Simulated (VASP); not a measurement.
# Cs2NaCrF6 (R-3m) in VASP: electric field gradients with PBEsol+U

Aim: the electric field gradients of Cs2NaCrF6 with PBEsol+U.

All numbers are computed with VASP 6.6.1; they aren't measurements. Logs are shortened: lines on timing, memory, paths and dates and some standing lists are left out, and cuts for length are marked.

### Step 1. The cell of the first run

The structure is trigonal, space group R-3m (No. 166). The conventional cell has a = 6.243 Å, b = 6.243 Å, c = 30.000 Å, α = 90.00°, β = 90.00°, γ = 120.00°. Cs (site symmetry 3m) has 12 F at 3.10 to 3.18 Å and 4 Cr at 3.79 to 3.84 Å and 3 Na at 4.01 Å within 4.1 Å. Within 4.1 Å of Cs (site symmetry 3m) lie 12 F at 3.10 to 3.31 Å and 4 Na at 3.62 to 3.65 Å and 3 Cr at 3.92 Å. Cr (site symmetry -3m) has 6 F at 1.93 Å within 2.6 Å. Within 2.5 Å of Cr (site symmetry -3m) lie 6 F at 1.92 Å. Within 3.0 Å of Na (site symmetry 3m) lie 6 F at 2.25 to 2.34 Å and 1 Cr at 2.91 Å. Within 2.8 Å of F (site symmetry m) lie 1 Cr at 1.93 Å and 1 Na at 2.25 Å and 4 F at 2.70 to 2.75 Å. Within 2.5 Å of F (site symmetry m) lie 1 Cr at 1.92 Å and 1 Na at 2.34 Å.

### Step 2. Electric field gradients, PBEsol+U, collinear spin, antiferromagnetic start

INCAR reads:

```
PREC     = Accurate       # precision mode
ENCUT    = 520            # plane-wave cutoff, eV
EDIFF    = 1E-8           # SCF threshold, eV
ISMEAR   = -1             # smearing method
SIGMA    = 0.02           # smearing width, eV
LREAL    = Auto         
LASPH    = True           # aspherical terms in the spheres
NELM     = 150            # most SCF steps
ALGO     = Normal         # electronic algorithm
ISIF     = 2              # what is computed and relaxed
LWAVE    = False          # write WAVECAR
LCHARG   = False          # write CHGCAR
ISPIN    = 2              # spin polarisation
MAGMOM   = 0 0 0 0 2.4 -2.4 0 0 0 0 0 0 0 0 0 0 0 0 0 0 # initial moments
LORBIT   = 11             # projections on sites
LMAXMIX  = 4              # l up to which the mixer works
LDAU     = True           # DFT+U
LDAUTYPE = 2            
LDAUL    = -1 2 -1 -1     # shell
LDAUU    = 0 2.5 0 0      # U, eV
LDAUJ    = 0 0 0 0      
LDAUPRINT= 1            
GGA      = PS             # functional
LEFG     = True         
NBANDS   = 99             # bands
KPAR     = 4
```

KPOINTS reads:

```
Automatic mesh
0
Gamma
  4 4 4
```

POSCAR reads:

```
Cs2NaCrF6
1.0
    3.1215000000      1.8021988653     10.0000000000
   -3.1215000000      1.8021988653     10.0000000000
    0.0000000000     -3.6043977306     10.0000000000
Cs Cr Na F
4 2 2 12
Direct
    0.8719260983      0.8719260983      0.8719260983
    0.1280739017      0.1280739017      0.1280739017
    0.7179384654      0.7179384654      0.7179384654
    0.2820615346      0.2820615346      0.2820615346
    0.0000000000      0.0000000000      0.0000000000
    0.5000000000      0.5000000000      0.5000000000
    0.5971393935      0.5971393935      0.5971393935
    0.4028606065      0.4028606065      0.4028606065
    0.1831943963      0.1831943963      0.7427392707
    0.7427392707      0.1831943963      0.1831943963
    0.1831943963      0.7427392707      0.1831943963
    0.2572607293      0.8168056037      0.8168056037
    0.8168056037      0.8168056037      0.2572607293
    0.8168056037      0.2572607293      0.8168056037
    0.3959343474      0.3959343474      0.8230765751
    0.8230765751      0.3959343474      0.3959343474
    0.3959343474      0.8230765751      0.3959343474
    0.1769234249      0.6040656526      0.6040656526
    0.6040656526      0.6040656526      0.1769234249
    0.6040656526      0.1769234249      0.6040656526
```

Potentials or basis: VASP PAW PBE potentials, release 64 (Cs_sv, Cr_pv, Na_pv, F).

Command:

```console
> cat potpaw_PBE.64/Cs_sv/POTCAR potpaw_PBE.64/Cr_pv/POTCAR potpaw_PBE.64/Na_pv/POTCAR potpaw_PBE.64/F/POTCAR > POTCAR
> mpirun -np 4 vasp_std > vasp.out
```

OUTCAR:

```text
PREC = Accurate
   ENCUT = 520
   EDIFF = 1E-8
   ISMEAR = -1
   LREAL = Auto
   LASPH = True
   NELM = 150
   ISIF = 2
   ISPIN = 2
   LORBIT = 11
   GGA = PS

 ion  position               nearest neighbor table
   1  0.872  0.872  0.872-
   2  0.128  0.128  0.128-
   3  0.718  0.718  0.718-
   4  0.282  0.282  0.282-
   5  0.000  0.000  0.000-  10 1.93  11 1.93  12 1.93  14 1.93  13 1.93   9 1.93
   6  0.500  0.500  0.500-  16 1.92  17 1.92  18 1.92  20 1.92  19 1.92  15 1.92   7 2.91   8 2.91

   7  0.597  0.597  0.597-  12 2.25  14 2.25  13 2.25  16 2.34  17 2.34  15 2.34   6 2.91
   8  0.403  0.403  0.403-  10 2.25  11 2.25   9 2.25  18 2.34  20 2.34  19 2.34   6 2.91
   9  0.183  0.183  0.743-   5 1.93   8 2.25
  10  0.743  0.183  0.183-   5 1.93   8 2.25
  11  0.183  0.743  0.183-   5 1.93   8 2.25
  12  0.257  0.817  0.817-   5 1.93   7 2.25
  13  0.817  0.817  0.257-   5 1.93   7 2.25
  14  0.817  0.257  0.817-   5 1.93   7 2.25
  15  0.396  0.396  0.823-   6 1.92   7 2.34
  16  0.823  0.396  0.396-   6 1.92   7 2.34
  17  0.396  0.823  0.396-   6 1.92   7 2.34
  18  0.177  0.604  0.604-   6 1.92   8 2.34
  19  0.604  0.604  0.177-   6 1.92   8 2.34
  20  0.604  0.177  0.604-   6 1.92   8 2.34

  LATTYP: Found a trigonal (rhomboedric) cell.
 ALAT       =    10.6297546068
 COS(alpha) =     0.8275313370

  Lattice vectors:

 A1 = (   3.1215000000,   1.8021988653,  10.0000000000)
 A2 = (  -3.1215000000,   1.8021988653,  10.0000000000)
 A3 = (   0.0000000000,  -3.6043977306,  10.0000000000)

Analysis of symmetry for initial positions (statically):
=====================================================================
 Subroutine PRICEL returns:
 Original cell was already a primitive cell.

 Routine SETGRP: Setting up the symmetry group for a
 trigonal (rhombohedral) supercell.

 Subroutine GETGRP returns: Found 12 space group operations
 (whereof 12 operations were pure point group operations)
 out of a pool of 12 trial point group operations.

The static configuration has the point symmetry D_3d.

Analysis of symmetry for dynamics (positions and initial velocities):
=====================================================================
 Subroutine PRICEL returns:
 Original cell was already a primitive cell.

 Routine SETGRP: Setting up the symmetry group for a
 trigonal (rhombohedral) supercell.

 Subroutine GETGRP returns: Found 12 space group operations
 (whereof 12 operations were pure point group operations)
 out of a pool of 12 trial point group operations.

The dynamic configuration has the point symmetry D_3d.

Analysis of structural, dynamic, and magnetic symmetry:
=====================================================================
 Subroutine PRICEL returns:
 Original cell was already a primitive cell.

 Routine SETGRP: Setting up the symmetry group for a
 trigonal (rhombohedral) supercell.

 Subroutine GETGRP returns: Found 12 space group operations
 (whereof 12 operations were pure point group operations)
 out of a pool of 12 trial point group operations.

The overall configuration has the point symmetry D_3d.

 Subroutine INISYM returns: Found 12 space group operations
 (whereof 12 operations are pure point group operations),
 and found     1 'primitive' translations

----------------------------------------------------------------------------------------

                                     Primitive cell

  volume of cell :     337.5338

  direct lattice vectors                    reciprocal lattice vectors
     3.121500000  1.802198865 10.000000000     0.160179401  0.092479620  0.033333333
    -3.121500000  1.802198865 10.000000000    -0.160179401  0.092479620  0.033333333
     0.000000000 -3.604397731 10.000000000     0.000000000 -0.184959240  0.033333333

  length of vectors
    10.629754607 10.629754607 10.629754607     0.187938904  0.187938904  0.187938904

  position of ions in fractional coordinates (direct lattice)
[... 209 lines left out ...]
  o =  0.9590  v =  0.0000  0.0000  0.0000  0.0000  0.0000  0.0000 -0.5625 -0.0000  0.0000  0.8268      0.0000  0.0000  0.0000  0.0000  0.0000  0.0000  0.0000  0.0000  0.0000  0.0000
  o =  0.9591  v =  0.0000  0.0000  0.0000  0.0000  0.0000  0.0000  0.0000 -1.0000  0.0000 -0.0000      0.0000  0.0000  0.0000  0.0000  0.0000  0.0000  0.0000  0.0000  0.0000  0.0000

 number of electron     158.0000004 magnetization       0.0000000

 Free energy of the ion-electron system (eV)
  ---------------------------------------------------
  ext. energy  EPLUGINS =         0.00000000
  ---------------------------------------------------
  free energy    TOTEN  =      -104.17204271 eV

  energy without entropy =     -104.17204271  energy(sigma->0) =     -104.17204271

 E-fermi :   0.9848     XC(G=0):  -9.4868

 val. band max:        0.3986764807   @ k =   0.5000   0.5000   0.5000
 cond. band min:       3.9483794702   @ k =   0.5000   0.5000   0.0000
 fundamental gap:      3.5497029895
 Fermi energy:         0.9847888097

 spin component 1

 k-point     1 :       0.0000    0.0000    0.0000
  band No.  band energies     occupation
      1     -42.9295      1.00000
      2     -42.9295      1.00000
      3     -42.9210      1.00000
      4     -39.9439      1.00000
      5     -39.8527      1.00000
      6     -39.8527      1.00000
[... 1211 lines left out ...]
     90       6.9813      0.00000
     91       6.9813      0.00000
 Fermi energy:         0.9847888097

 spin component 2

 k-point     1 :       0.0000    0.0000    0.0000
  band No.  band energies     occupation
      1     -42.8586      1.00000
      2     -42.8104      1.00000
      3     -42.8104      1.00000
      4     -39.9834      1.00000
      5     -39.9834      1.00000
      6     -39.9438      1.00000
[... 1211 lines left out ...]
     90       7.0009      0.00000
     91       7.0009      0.00000
 [bands above 91 left out]

------------------------ aborting loop because EDIFF is reached ----------------------------------------

  FORCE on cell =-STRESS in cart. coord.  units (eV):
  Direction    XX          YY          ZZ          XY          YZ          ZX
  --------------------------------------------------------------------------------------
  -------------------------------------------------------------------------------------
  Total        0.1644880      0.1644880      1.6021409      0.0000000      0.0000000      0.0000000
  in kB        0.7807781      0.7807781      7.6049084      0.0000000      0.0000000      0.0000000
  external PRESSURE =       3.0554882 kB  Pullay stress =       0.0000000 kB

 VOLUME and BASIS-vectors are now :
 -----------------------------------------------------------------------------
  energy-cutoff  :      520.00
  volume of cell :      337.53
      direct lattice vectors                 reciprocal lattice vectors
     3.121500000  1.802198865 10.000000000     0.160179401  0.092479620  0.033333333
    -3.121500000  1.802198865 10.000000000    -0.160179401  0.092479620  0.033333333
     0.000000000 -3.604397731 10.000000000     0.000000000 -0.184959240  0.033333333

 POSITION                                       TOTAL-FORCE (eV/Angst)
 -----------------------------------------------------------------------------------
      0.00000      0.00000     26.15778        -0.000000     -0.000000     -0.001254
      0.00000      0.00000      3.84222        -0.000000     -0.000000      0.001254
      0.00000      0.00000     21.53815        -0.000000     -0.000000      0.015265
      0.00000      0.00000      8.46185        -0.000000     -0.000000     -0.015265
      0.00000      0.00000      0.00000        -0.000000     -0.000000      0.000000
      0.00000      0.00000     15.00000        -0.000000     -0.000000      0.000000
[... 12 lines left out ...]
      0.00000      1.53959     13.85055        -0.000000      0.123186     -0.078263
      1.33332     -0.76980     13.85055         0.106682     -0.061593     -0.078263
 -----------------------------------------------------------------------------------
    total drift:                                0.000000      0.000000     -0.000000

  FREE ENERGIE OF THE ION-ELECTRON SYSTEM (eV)
  ---------------------------------------------------
  free  energy   TOTEN  =      -104.1720427090 eV

  energy  without entropy=     -104.1720427090  energy(sigma->0) =     -104.17204271

 Electric field gradients (V/A^2)
---------------------------------------------------------------------
 ion       V_xx      V_yy      V_zz      V_xy      V_xz      V_yz
---------------------------------------------------------------------
   1      -0.522    -0.522     1.044     0.000    -0.000    -0.000
   2      -0.522    -0.522     1.044     0.000     0.000    -0.000
   3     -11.739   -11.739    23.479    -0.000     0.000     0.000
   4     -11.739   -11.739    23.479     0.000     0.000     0.000
   5      -0.779    -0.779     1.557     0.000    -0.000     0.000
   6       1.556     1.556    -3.112     0.000     0.000    -0.000
[... 12 lines left out ...]
  19     -42.848    34.043     8.804     0.000    -0.000   -54.466
  20      14.821   -23.625     8.804   -33.295   -47.169    27.233
---------------------------------------------------------------------

 Electric field gradients after diagonalization (V/A^2)
 (convention: |V_zz| > |V_xx| > |V_yy|)
----------------------------------------------------------------------
 ion       V_xx      V_yy      V_zz     asymmetry (V_yy - V_xx)/ V_zz
----------------------------------------------------------------------
   1      -0.522    -0.522     1.044       0.000
   2      -0.522    -0.522     1.044       0.000
   3     -11.739   -11.739    23.479       0.000
   4     -11.739   -11.739    23.479       0.000
   5      -0.779    -0.779     1.557       0.000
   6       1.556     1.556    -3.112       0.000
[... 12 lines left out ...]
  19     -42.848   -34.485    77.333       0.108
  20     -42.848   -34.485    77.333       0.108
----------------------------------------------------------------------

           NMR quadrupolar parameters

 Cq : quadrupolar parameter    Cq=e*Q*V_zz/h
 eta: asymmetry parameters     (V_yy - V_xx)/ V_zz
 Q  : nuclear electric quadrupole moment in mb (millibarn)
----------------------------------------------------------------------
 ion       Cq(MHz)       eta       Q (mb)
----------------------------------------------------------------------
   1       0.003       0.000       1.000
   2       0.003       0.000       1.000
   3       0.057       0.000       1.000
   4       0.057       0.000       1.000
   5       0.004       0.000       1.000
   6      -0.008       0.000       1.000
[... 12 lines left out ...]
  19       0.187       0.108       1.000
  20       0.187       0.108       1.000
----------------------------------------------------------------------

 total charge

# of ion       s       p       d       tot
------------------------------------------
    1        1.844   4.709   0.030   6.582
    2        1.844   4.709   0.030   6.582
    3        1.843   4.706   0.026   6.575
    4        1.843   4.706   0.026   6.575
    5        0.277   6.338   3.962  10.576
    6        0.286   6.352   4.001  10.639
[... 12 lines left out ...]
   19        1.733   4.353   0.000   6.086
   20        1.733   4.353   0.000   6.086
--------------------------------------------------
tot         28.817  95.760   8.075 132.651

 magnetization (x)

# of ion       s       p       d       tot
------------------------------------------
    1       -0.000   0.000  -0.000  -0.000
    2       -0.000   0.000  -0.000  -0.000
    3        0.000   0.001   0.000   0.001
    4        0.000   0.001   0.000   0.001
    5        0.014   0.023   2.829   2.866
    6       -0.014  -0.024  -2.825  -2.863
[... 12 lines left out ...]
   19        0.000  -0.006   0.000  -0.006
   20        0.000  -0.006   0.000  -0.006
--------------------------------------------------
tot         -0.002  -0.004   0.005  -0.001
```

Wall time 18 min (4 MPI ranks of Intel Xeon 6975P-C (Granite Rapids), shared host); peak memory 1.8 GiB.

Results:

```
Free energy                                           : -104.1720 eV
Pressure                                              : 0.3 GPa
Largest force                                         : 0.146 eV/Å
Band gap on the k mesh                                : 3.55 eV (least direct gap 3.56 eV)
Net moment                                            : 0.00 μB per cell
Site moments                                          : Cs -0.00, +0.00 (each value once); Cr +2.87, -2.86; Na -0.00; F +0.01, -0.01 (each value once) μB
Largest electric field gradient by atom               : Cs +1.0, +23.5 (each value once); Cr +1.6, -3.1; Na +0.5; F +81.4, +77.3 (each value once) V/Å²
Valence electrons inside the program's atomic spheres : Cs 6.58; Cr 10.58, 10.64; Na 6.04; F 6.09
```

Forces on the atoms (eV/Å):
```
Cs   0.000  0.000 -0.001
Cs   0.000  0.000  0.001
Cs   0.000  0.000  0.015
Cs   0.000  0.000 -0.015
Cr   0.000  0.000  0.000
Cr   0.000  0.000  0.000
Na   0.000  0.000  0.006
Na   0.000  0.000 -0.006
F    0.000  0.099  0.073
F   -0.086 -0.050  0.073
F    0.086 -0.050  0.073
F    0.086  0.050 -0.073
F    0.000 -0.099 -0.073
F   -0.086  0.050 -0.073
F    0.000 -0.123  0.078
F    0.107  0.062  0.078
F   -0.107  0.062  0.078
F   -0.107 -0.062 -0.078
F    0.000  0.123 -0.078
F    0.107 -0.062 -0.078
```

Electric field gradients, principal values (V/Å²):
```csv
atom,least,middle,greatest (by size)
1 Cs,-0.522,-0.522,1.044
2 Cs,-0.522,-0.522,1.044
3 Cs,-11.739,-11.739,23.479
4 Cs,-11.739,-11.739,23.479
5 Cr,-0.779,-0.779,1.557
6 Cr,1.556,1.556,-3.112
7 Na,-0.270,-0.270,0.541
8 Na,-0.270,-0.270,0.541
9 F,-40.669,-40.691,81.360
10 F,-40.669,-40.691,81.360
11 F,-40.669,-40.691,81.360
12 F,-40.669,-40.691,81.360
13 F,-40.669,-40.691,81.360
14 F,-40.669,-40.691,81.360
15 F,-34.485,-42.848,77.333
16 F,-34.485,-42.848,77.333
17 F,-34.485,-42.848,77.333
18 F,-34.485,-42.848,77.333
19 F,-34.485,-42.848,77.333
20 F,-34.485,-42.848,77.333
```

Eigenvalues of the final occupation matrices:
```
    site  spin  trace               eigenvalues
site 5 d     1   3.41  0.27 0.27 0.96 0.96 0.96
site 5 d     2   0.58  0.06 0.06 0.06 0.21 0.21
site 6 d     1   0.60  0.06 0.06 0.06 0.21 0.21
site 6 d     2   3.43  0.28 0.28 0.96 0.96 0.96
```

Caveat: without QUAD_EFG the Cq values of the log hold for a quadrupole moment of 1 mb, not for the nuclei; the PAW data sets were made with another functional, which shifts forces and pressure a little; spin-orbit coupling is left out, which moves the levels of the heavy elements. The state reached can hang on the start; a lower one may exist.
